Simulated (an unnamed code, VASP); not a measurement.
**Sn2Pt in two plane-wave programs**

Wanted: the spread between two codes on one cell, functional and k mesh. The two relaxations start from unlike cells of this crystal (the structure described is the unnamed code's start), so only their ends are compared.

Method: plane waves, with VASP 6.6.1 beside it; BLYP, in the unnamed code.

### Step 1. The structure

The structure is cubic, space group Fm-3m (No. 225). The conventional cell has a = 6.425 Å, b = 6.425 Å, c = 6.425 Å, α = 90.00°, β = 90.00°, γ = 90.00°. Sn has 4 Pt at 2.78 Å nearest. Nearest to Pt lie 8 Sn at 2.78 Å. Farther neighbours are not listed.

### Step 2. The unnamed code: relaxation of cell and atoms, BLYP

The unnamed code runs on its default PAW (the set named soft_2) files.

The relaxed volume is the usual yardstick between codes: in a stiff, nearly cubic crystal its relative difference is about their pressure difference at one cell divided by the bulk modulus.

Contents of input.yaml:

```yaml
crystal:
  lattice:
    - [0.0, 3.2125, 3.2125]
    - [3.2125, 0.0, 3.2125]
    - [3.2125, 3.2125, 0.0]
  atoms:
    - { symbol: Sn, position: [0.25, 0.25, 0.25] }
    - { symbol: Sn, position: [0.75, 0.75, 0.75] }
    - { symbol: Pt, position: [0.0, 0.0, 0.0] }
kpoints:
  mp_grid: { grid: [10, 10, 10] }
hamiltonian:
  xc: blyp
scf:
  occupations: { method: gaussian, width: 0.1 }
output:
  forces: true
  stress: true
  eigenvalues: true
relax:
  adjacent_minimum: "off"
  f_tol: 0.005
  max_steps: 60
  cell: { stress_tol: 0.03 }
```

Command:

```sh
> dft run input.yaml --threads 4 --pin off --max-ram 8192MiB --backend cpu --events-out ev --progress --plain --runs-dir out
```

Numbers of over 12 decimals in the logs are rounded to 6 here.

Output:

```text
Engine: dft, aarch64-unknown-linux-gnu
Pseudopotentials: kind: paw
Pseudopotential: Sn, paw, valence charge 14, recommended cutoff 420 eV (normal), Sn.paw
Pseudopotential: Pt, paw, valence charge 18, recommended cutoff 420 eV (normal), Pt.paw
Functional definition: BLYP
  parameter beta = 0.0042
  parameter a = 0.04918
  parameter b = 0.132
  parameter c = 0.2533
  parameter d = 0.349
  exchange = b88_x(beta = beta)
  correlation = lyp_c(a = a, b = b, c = c, d = d)
Crystal: 3 atoms, lattice volume = 66.307 Å³
Basis set: ecut = 420 eV, 1291 PW (Γ), exchange–correlation on 64×64×64 points (8 copies of the dense FFT grid, shifted against one another)
Bands: 28, of which v1, the nominal top of the filled ones, is band 23 counted from 1 (22 counted from 0)
Symmetry: 48 space group operations
Space group: Fm-3m (ITA 225), of the structure as read, at distance tolerance 4.0e-5 Å
k-points: 47 of 1000
Non-local potential: Sn, projectors of the file, l = 0: 2, l = 1: 2, l = 2: 2, l = 3: 2
Non-local potential: Pt, projectors of the file, l = 0: 3, l = 1: 2, l = 2: 2, l = 3: 1
PAW form: soft (Blöchl's): semilocal exchange-correlation on the pseudo side does not see the compensation charge
PAW frozen core: Sn, regenerated for the run's functional, and the local potential with it (the file was generated under x = pbe(κ = 0.804, μ = 0.219515), c = pbe(β = 0.066725))
PAW frozen core: Pt, regenerated for the run's functional, and the local potential with it (the file was generated under x = pbe(κ = 0.804, μ = 0.219515), c = pbe(β = 0.066725))
PAW one-centre angular grid: Sn, 590 points (default); XC on 64 Gauss nodes
PAW one-centre angular grid: Pt, 590 points (default); XC on 64 Gauss nodes
Initial density: superposition of atomic densities (neutral atoms: chi_scale 0, normalization atom), corrected by the library's trained network
Initial wavefunctions: pseudopotential atomic-orbital guess
Functional: x = b88, c = lyp
SCF iter   1: F=—  HF=-24631.093355 eV  |F-HF|=—  |Δ(HF+E_count)|=         —  Δρ=1.01e-2  dr2=9.69e-2  ethr=1.77e-3  ⟨swp⟩=6.3  Hψ=5623  notcnv=0
preconditioner: auto → none  [insulator: Δε(μ)=0.188 eV  Ē_g=17.260 eV  σ=0.100 eV  W_gap=0.72  n_scr=14 (ndim 8)  ℏωp=28.1 eV  f_vac=0.043  D(μ)=0.59/eV (n_scr^D=0)  ε∞_Penn≈3.7]
SCF iter   2: F=—  HF=-24631.101539 eV  |F-HF|=—  |Δ(HF+E_count)|=   8.18e-3  Δρ=1.10e-2  dr2=1.28e-1  ethr=2.11e-4  ⟨swp⟩=2.0  Hψ=2237  notcnv=0  defer=30
SCF iter   3: F=—  HF=-24631.076361 eV  |F-HF|=—  |Δ(HF+E_count)|=   2.52e-2  Δρ=2.82e-3  dr2=2.93e-3  ethr=2.11e-4  ⟨swp⟩=2.0  Hψ=1809  notcnv=0  defer=30
SCF iter   4: F=—  HF=-24631.076556 eV  |F-HF|=—  |Δ(HF+E_count)|=   1.95e-4  Δρ=2.42e-4  dr2=3.12e-5  ethr=6.37e-6  ⟨swp⟩=2.1  Hψ=1878  notcnv=0  defer=20
SCF iter   5: F=—  HF=-24631.076566 eV  |F-HF|=—  |Δ(HF+E_count)|=   1.00e-5  Δρ=6.47e-5  dr2=4.18e-6  ethr=6.77e-8  ⟨swp⟩=2.0  Hψ=1732  notcnv=0  defer=19
SCF iter   6: F=—  HF=-24631.076566 eV  |F-HF|=—  |Δ(HF+E_count)|=   1.44e-7  Δρ=1.35e-5  dr2=1.63e-7  ethr=9.08e-9  ⟨swp⟩=2.1  Hψ=1623  notcnv=0  defer=19
SCF iter   7: F=-24631.076566 eV  HF=-24631.076566 eV  |F-HF|=4.51e-10  |Δ(HF+E_count)|=   1.45e-9  Δρ=1.91e-6  dr2=1.07e-9  ethr=2.17e-10  ⟨swp⟩=7.1  Hψ=5282  notcnv=0
SCF 1 converged in 7 iterations: F = -24631.076566 eV  dr2 = 1.07e-9
  greatest PAW one-centre occupation: 1.000 electrons in one spin orbital (limit 2), on the Pt atom at site 2 (counted from 0), in its partial waves of l = 0
relax step   1: F+E_penalty+E_count = -24631.07656587 eV  Δ(F+E_penalty+E_count) = +0.000e0 eV  max|allowed force component| = 4.009e-17 eV/Å  Δτ_max = 0.0000 Å  P = +13.184 GPa  Ω = 66.307 Å³  (7 SCF iters, dr2 threshold 1.00e-7 eV, accepted)
[...]
relax step   2: F+E_penalty+E_count = -24631.39753890 eV  Δ(F+E_penalty+E_count) = -3.210e-1 eV  max|allowed force component| = 1.079e-16 eV/Å  Δτ_max = 0.0000 Å  P = -0.818 GPa  Ω = 76.485 Å³  energy of the carried Pulay correction = -3.876e-3 eV  (6 SCF iters, dr2 threshold 3.00e-7 eV, accepted)
[...]
relax step   3: F+E_penalty+E_count = -24631.40002002 eV  Δ(F+E_penalty+E_count) = -2.481e-3 eV  max|allowed force component| = 4.318e-17 eV/Å  Δτ_max = 0.0000 Å  P = -0.232 GPa  Ω = 75.805 Å³  energy of the carried Pulay correction = -3.634e-3 eV  (4 SCF iters, dr2 threshold 3.00e-7 eV, accepted)
[...]
relax step   4: F+E_penalty+E_count = -24631.40029914 eV  Δ(F+E_penalty+E_count) = -2.791e-4 eV  max|allowed force component| = 3.084e-17 eV/Å  Δτ_max = 0.0000 Å  P = -0.007 GPa  Ω = 75.553 Å³  energy of the carried Pulay correction = -3.544e-3 eV  (4 SCF iters, dr2 threshold 1.35e-7 eV, accepted)
[...]
relax step   5: F+E_penalty+E_count = -24631.40347775 eV  Δ(F+E_penalty+E_count) = -3.179e-3 eV  max|allowed force component| = 5.860e-17 eV/Å  Δτ_max = 0.0000 Å  P = -0.013 GPa  Ω = 75.553 Å³  stress off target by 1.33e-2 GPa  SCF on the basis re-selected at this cell (its energy is not comparable with the rows above)  (6 SCF iters)
basis re-selected at this cell: Δ(F+E_penalty+E_count) = -3.179e-3 eV, ΔP = -0.006 GPa vs the last step (what re-selecting the basis moved, of the pressure what is left beyond the Pulay correction that the steps carried, after the strain that the cell walked since its last selection, with what the two solves' SCF thresholds leave and, on support functions, any second-order correction that the steps lacked; it is no m [...]
SCF converged after 6 iterations
Free energy (F): -24631.403478 eV
Harris-Foulkes:  -24631.403478 eV  (|F-HF|=0.00e0)
Internal energy: -24631.396083 eV  (E = F + TS)
E sigma→0 (E₀):  -24631.399781 eV
Entropy (-TS):   -0.007394 eV (-2.465 meV/atom)
Fermi energy:    12.566146 eV
--- Per-component energies (eV) ---
  E_band       = -436.416370
  E_kinetic    = 1012.445230
  E_local      = -4129.031389  (includes V_loc(G=0)·N_el)
  E_nonlocal   = 131.988121
  E_hartree    = 2013.275183
  E_xc         = -1018.191694
  E_vxc        = -485.989658  (∫ρ·V_xc dr)
  E_paw        = -17794.189647  (= ΣΔE_a)
  E_vpaw       = -992.379252  (= ΣTr[D̂ρ^β])
  E_aug_tail   = 0.000185  (compensation charges beyond the density's cutoff)
  E_ewald      = -4847.578981
  E_core_change = -0.113091  (= ΣΔE_core)
  E_smearing   = -0.007394  (= −TS)
  E_closure    = -0.000000  (closes the sum)
  Σ components = -24631.403478   (vs F -24631.403478, Δ=0.00e0)
--- Forces (eV/Å), atoms counted from 1 ---
  atom   1  Sn    -0.00000000    -0.00000000     0.00000000
  atom   2  Sn     0.00000000     0.00000000    -0.00000000
  atom   3  Pt    -0.00000000     0.00000000    -0.00000000
  max |Σ_I F_I| component: 3.24e-17 eV/Å
--- Stress (GPa, compression-positive) ---
       -0.013268      -0.000000      -0.000000
        0.000000      -0.013268      -0.000000
        0.000000      -0.000000      -0.013268
  P = ⅓ Tr σ = -0.0133 GPa (-0.133 kbar)
--- Band table (eV; the first three rows and the last of 47) ---
  k-point 0: bands = [... 19 lower, 9.6653, 9.6653, 14.8451, 14.8451, 14.8451, 15.3048, 15.3048, 15.3048, ... 1 higher]
  k-point 1: bands = [... 19 lower, 9.6447, 9.6568, 13.5170, 14.3778, 14.3778, 15.2853, 15.4983, 15.4983, ... 1 higher]
  k-point 2: bands = [... 19 lower, 9.6048, 10.3701, 12.1348, 13.6853, 13.6853, 14.8731, 15.4947, 15.4947, ... 1 higher]
  k-point 46: bands = [... 19 lower, 9.5117, 9.6586, 9.7651, 10.8420, 13.6457, 15.4214, 16.3497, 18.3737, ... 1 higher]
--- Relaxed structure (4 steps of the walk, 4 accepted, 1 SCFs on fresh bases) ---
  F+E_penalty+E_count = -24631.40347775 eV   max|allowed force component| = 5.860e-17 eV/Å   (the final SCF, on the basis selected at the relaxed cell)
  cell:  # Å, volume = 75.5531 Å³
    - [0, 3.355373, 3.355373]
    - [3.355373, 0, 3.355373]
    - [3.355373, 3.355373, 0]
  atoms:
    - { symbol: Sn, position: [0.25, 0.25, 0.25] }
    - { symbol: Sn, position: [0.75, 0.75, 0.75] }
    - { symbol: Pt, position: [0, 0, 0] }
```

Run time: 5.6 s. Hardware: 4 threads of Arm Neoverse V2, shared host; peak memory 0.44 GiB.

### Step 3. VASP: relaxation of cell and atoms, BLYP

Its own start cell and the same functional (in two slightly different forms), mesh and smearing now go to VASP, with its own data sets.

Lines of VASP's logs that name or quote its potential files are left out.

Contents of INCAR:

```
SYSTEM = Sn2Pt
PREC = Accurate
ENCUT = 500
EDIFF = 1E-07
NELM = 120
ISMEAR = 0
SIGMA = 0.1
LREAL = .FALSE.
ALGO = Normal
GGA = B5
ALDAX = 1
AGGAX = 1
AGGAC = 1
ALDAC = 0
NBANDS = 25
LASPH = .TRUE.
LORBIT = 11
LWAVE = .FALSE.
LCHARG = .FALSE.
ISIF = 3
IBRION = 2
NSW = 80
EDIFFG = -0.005
GGA_COMPAT = .FALSE.
NELMIN = 4
KPAR = 2
```

Contents of POSCAR:

```
Sn2Pt
1.0
    0.0000000000      3.3580765318      3.3580765318
    3.3580765318      0.0000000000      3.3580765318
    3.3580765318      3.3580765318      0.0000000000
Sn Pt
2 1
Direct
    0.2500000000      0.2500000000      0.2500000000
    0.7500000000      0.7500000000      0.7500000000
    0.0000000000      0.0000000000      0.0000000000
```

Contents of KPOINTS:

```
Automatic mesh
0
Gamma
10 10 10
0 0 0
```

The projector-augmented-wave data sets are Sn_d and Pt (PBE family, release 64).

Command:

```sh
> mpirun -np 2 vasp_std
```

Output:

```text
[banner, memory and clock lines left out]
running    2 mpi-ranks, on    1 nodes
 distrk:  each k-point on    1 cores,    2 groups
 distr:  one band on    1 cores,    1 groups

 POSCAR found type information on POSCAR SnPt
 POSCAR found :  2 types and       3 ions
|                                                                             |
|               ----> ADVICE to this user running VASP <----                  |
|                                                                             |
|     You enforced a specific xc type in the INCAR file but a different       |
|     [... a line on the potential file left out ...]
|     I HOPE YOU KNOW WHAT YOU ARE DOING!                                     |
|                                                                             |

 LDA part: xc-table for (Slater(with rela. corr.)+VWN5), standard interpolation
 POSCAR, INCAR and KPOINTS ok, starting setup
 FFT: planning ... GRIDC
 FFT: planning ... GRID_SOFT
 FFT: planning ... GRID
 WAVECAR not read
 entering main loop
       N       E                     dE             d eps       ncg     rms          rms(c)
DAV:   1     0.338114225354E+03    0.33811E+03   -0.18754E+04  2442   0.215E+03
DAV:   2     0.261447900584E+02   -0.31197E+03   -0.30372E+03  2390   0.507E+02
DAV:   3    -0.115606766817E+02   -0.37705E+02   -0.36927E+02  2785   0.158E+02
DAV:   4    -0.127916075622E+02   -0.12309E+01   -0.12278E+01  2674   0.313E+01
DAV:   5    -0.128319399314E+02   -0.40332E-01   -0.40328E-01  3343   0.553E+00    0.608E+00
DAV:   6    -0.125832227026E+02    0.24872E+00   -0.11856E+00  2481   0.739E+00    0.247E+00
DAV:   7    -0.125083299555E+02    0.74893E-01   -0.18165E-01  2812   0.360E+00    0.171E+00
DAV:   8    -0.124847839114E+02    0.23546E-01   -0.71216E-02  2546   0.208E+00    0.260E-01
DAV:   9    -0.124846258543E+02    0.15806E-03   -0.58559E-03  2908   0.881E-01    0.162E-01
DAV:  10    -0.124847819546E+02   -0.15610E-03   -0.10405E-03  2511   0.260E-01    0.360E-02
DAV:  11    -0.124848056703E+02   -0.23716E-04   -0.86320E-05  2462   0.827E-02    0.100E-02
DAV:  12    -0.124848030580E+02    0.26123E-05   -0.16649E-05  2869   0.416E-02    0.605E-03
DAV:  13    -0.124848027674E+02    0.29059E-06   -0.14268E-06  2219   0.742E-03    0.785E-04
DAV:  14    -0.124848027063E+02    0.61089E-07   -0.76361E-08  2024   0.231E-03
   1 F= -.12484803E+02 E0= -.12481149E+02  d E =-.124848E+02
 curvature:   0.00 expect dE= 0.000E+00 dE for cont linesearch  0.000E+00
 trial: gam= 0.00000 g(F)=  0.174E-47 g(S)=  0.123E-04 ort = 0.000E+00 (trialstep = 0.100E+01)
 search vector abs. value=  0.123E-04
 bond charge predicted
       N       E                     dE             d eps       ncg     rms          rms(c)
DAV:   1    -0.124850811280E+02   -0.27836E-03   -0.53322E-03  2616   0.954E-01    0.973E-02
DAV:   2    -0.124848553885E+02    0.22574E-03   -0.86212E-04  2510   0.291E-01    0.423E-02
DAV:   3    -0.124848145327E+02    0.40856E-04   -0.10277E-04  2792   0.111E-01    0.192E-02
DAV:   4    -0.124848042966E+02    0.10236E-04   -0.35214E-05  3076   0.724E-02    0.346E-03
DAV:   5    -0.124848049491E+02   -0.65248E-06   -0.22755E-06  2715   0.167E-02    0.206E-03
DAV:   6    -0.124848052571E+02   -0.30804E-06   -0.17060E-07  1528   0.327E-03    0.624E-04
DAV:   7    -0.124848053930E+02   -0.13593E-06   -0.48782E-08  1203   0.159E-03    0.130E-04
DAV:   8    -0.124848053762E+02    0.16809E-07   -0.91580E-09  1192   0.934E-04
   2 F= -.12484805E+02 E0= -.12481165E+02  d E =-.266996E-05
 trial-energy change:   -0.000003  1 .order   -0.000004   -0.000012    0.000005
 step:   0.6315(harm=  0.7149)  dis= 0.00000  next Energy=   -12.484806 (dE=-0.362E-05)
 reached required accuracy - stopping structural energy minimisation
```

OUTCAR, selected parts (step 3):

```text
ion  position               nearest neighbor table
   1  0.250  0.250  0.250-   3 2.91   3 2.91   3 2.91   3 2.91   2 3.36   2 3.36   2 3.36   2 3.36
                             2 3.36   2 3.36
   2  0.750  0.750  0.750-   3 2.91   3 2.91   3 2.91   3 2.91   1 3.36   1 3.36   1 3.36   1 3.36
                             1 3.36   1 3.36
   3  0.000  0.000  0.000-   2 2.91   2 2.91   2 2.91   1 2.91   2 2.91   1 2.91   1 2.91   1 2.91

  LATTYP: Found a face centered cubic cell.
 ALAT       =     6.7161530636

 Subroutine GETGRP returns: Found 48 space group operations
 (whereof 48 operations were pure point group operations)

The static configuration has the point symmetry O_h .

 Found     47 irreducible k-points:

   k-points           NKPTS =     47   k-points in BZ     NKDIM =     47   number of bands    NBANDS=     25

   dimension x,y,z NGX =    36 NGY =   36 NGZ =   36
   dimension x,y,z NGXF=    72 NGYF=   72 NGZF=   72

   ENCUT  =  500.0 eV  36.75 Ry    6.06 a.u.   8.66  8.66  8.66*2*pi/ulx,y,z

   NELECT =      38.0000    total number of electrons

 k-points in reciprocal lattice and weights: Automatic mesh
   0.00000000  0.00000000  0.00000000       0.001
   0.10000000  0.00000000  0.00000000       0.008
   0.20000000  0.00000000  0.00000000       0.008
   0.30000000  0.00000000  0.00000000       0.008
   0.40000000  0.00000000  0.00000000       0.008
   0.50000000  0.00000000  0.00000000       0.004
   0.10000000  0.10000000  0.00000000       0.006
   0.20000000  0.10000000  0.00000000       0.024
   0.30000000  0.10000000  0.00000000       0.024
[...]
-0.30000000  0.40000000  0.20000000       0.024
  -0.30000000  0.50000000  0.20000000       0.012

 average (electrostatic) potential at core
       1 -99.2311       2 -99.2311       3 -66.2145

 E-fermi :   8.1703

 k-point     1 :       0.0000    0.0000    0.0000
  band No.  band energies     occupation
    ...
     13       3.8265      2.00000
     14       3.8265      2.00000
     15       4.6796      2.00000
     16       5.2647      2.00000
     17       5.2647      2.00000
     18      10.4411      0.00000
     19      10.4411      0.00000
     20      10.4411      0.00000
     21      10.9032      0.00000
     22      10.9032      0.00000
    ...

 k-point     2 :       0.1000    0.0000    0.0000
  band No.  band energies     occupation
    ...
     13       3.8705      2.00000
     14       3.8705      2.00000
     15       5.2440      2.00000
     16       5.2440      2.00000
     17       5.2777      2.00000
     18       9.1209      0.00000
     19       9.9753      0.00000
     20       9.9753      0.00000
     21      10.8934      0.00000
     22      11.0949      0.00000
    ...

 k-point     3 :       0.2000    0.0000    0.0000
  band No.  band energies     occupation
    ...
     14       3.9862      2.00000
     15       5.2040      2.00000
     16       5.2040      2.00000
     17       5.9828      2.00000
     18       7.7454      2.00000
     19       9.2835      0.00000
     20       9.2835      0.00000
     21      10.4815      0.00000
     22      11.0908      0.00000
     23      11.0908      0.00000
    ...

  Total        0.0063670      0.0063670      0.0063670      0.0000000     -0.0000000      0.0000000
  in kB        0.1347960      0.1347960      0.1347960      0.0000000     -0.0000000      0.0000000
  external PRESSURE =       0.1347960 kB  Pullay stress =       0.0000000 kB

  energy-cutoff  :      500.00
  volume of cell :       75.68
      direct lattice vectors                 reciprocal lattice vectors
     0.000000000  3.357214275  3.357214275    -0.148933002  0.148933002  0.148933002
     3.357214275 -0.000000000  3.357214275     0.148933002 -0.148933002  0.148933002
     3.357214275  3.357214275  0.000000000     0.148933002  0.148933002 -0.148933002

 POSITION                                       TOTAL-FORCE (eV/Angst)
 -----------------------------------------------------------------------------------
      1.67861      1.67861      1.67861         0.000000      0.000000      0.000000
      5.03582      5.03582      5.03582        -0.000000     -0.000000     -0.000000
      6.71443      6.71443      6.71443        -0.000000     -0.000000     -0.000000
 -----------------------------------------------------------------------------------
    total drift:                                0.000000      0.000000      0.000000

  FREE ENERGIE OF THE ION-ELECTRON SYSTEM (eV)
  ---------------------------------------------------
  free  energy   TOTEN  =       -12.4848053762 eV

  energy  without entropy=      -12.4775249749  energy(sigma->0) =      -12.48116518

 reached required accuracy - stopping structural energy minimisation

 total charge
# of ion       s       p       d       tot
------------------------------------------
    1        1.222   0.961  10.005  12.188
    2        1.222   0.961  10.005  12.188
    3        0.667   0.453   8.137   9.257
--------------------------------------------------
tot          3.111   2.375  28.148  33.633

[... 3 further parts left out ...]
```

CONTCAR:

```
Sn2Pt
   1.00000000000000
     0.0000000000000000    3.3572142750148934    3.3572142750148934
     3.3572142750148934   -0.0000000000000000    3.3572142750148934
     3.3572142750148934    3.3572142750148934    0.0000000000000000
  Sn              Pt
     2     1
Direct
     0.2500000000000000    0.2500000000000000    0.2500000000000000
     0.7500000000000000    0.7500000000000000    0.7500000000000000
     1.0000000000000000    1.0000000000000000    1.0000000000000000
```

### Step 4. Comparison

Known differences besides the potentials themselves: the data sets hold 46 valence electrons in the unnamed code (on its default PAW (the set named soft_2) files) and 38 in VASP; the cutoff is 420 eV in the unnamed code and 500 eV in VASP; the unnamed code makes its cores anew for this functional, VASP keeps those of its PBE data sets; VASP's log shows a relativistic correction to its local exchange, the unnamed code's none; the unnamed code adds a Pulay correction to the stress that steers its cell, VASP none. Total energies have different zeros and are not compared.

The two programs side by side:

```csv
quantity,unnamed code,VASP,difference
volume (Å³),75.55,75.68,-0.16 %
"edge a after relaxation, in the typed setting (Å)",4.745,4.748,-0.05 %
```

### Step 5. Outcome

```
difference in volume (relaxation of cell and atoms, BLYP) : -0.16 %
```

The difference in volume is -0.16 % (relaxation of cell and atoms, BLYP), within the 1.2 % picked in this series as the mark of a large difference, as far as the stopping tolerances let one tell. The data sets hold unlike numbers of valence electrons (46 in the unnamed code and 38 in VASP), so part of the differences may come from the potentials. 2 further pairs of this series are not shown here. Such differences can come from data sets, numerical settings and the points named under the comparisons, not from the functional's error against experiment.

[Lines on the potential files, build, host, timing and source positions are cut from VASP's logs without a mark.]

[Logs are printed without paths, hosts, clocks, repeated set-up lines and the standing remarks that a program may print on its own settings, such as how far it seeks lower states.]

[Hosts, paths, dates, database ids (printed as entryN), source tags and the programs' standing remarks are cut or masked in the printed files.]

[VASP runs that did not converge can be left out without a line of their own.]
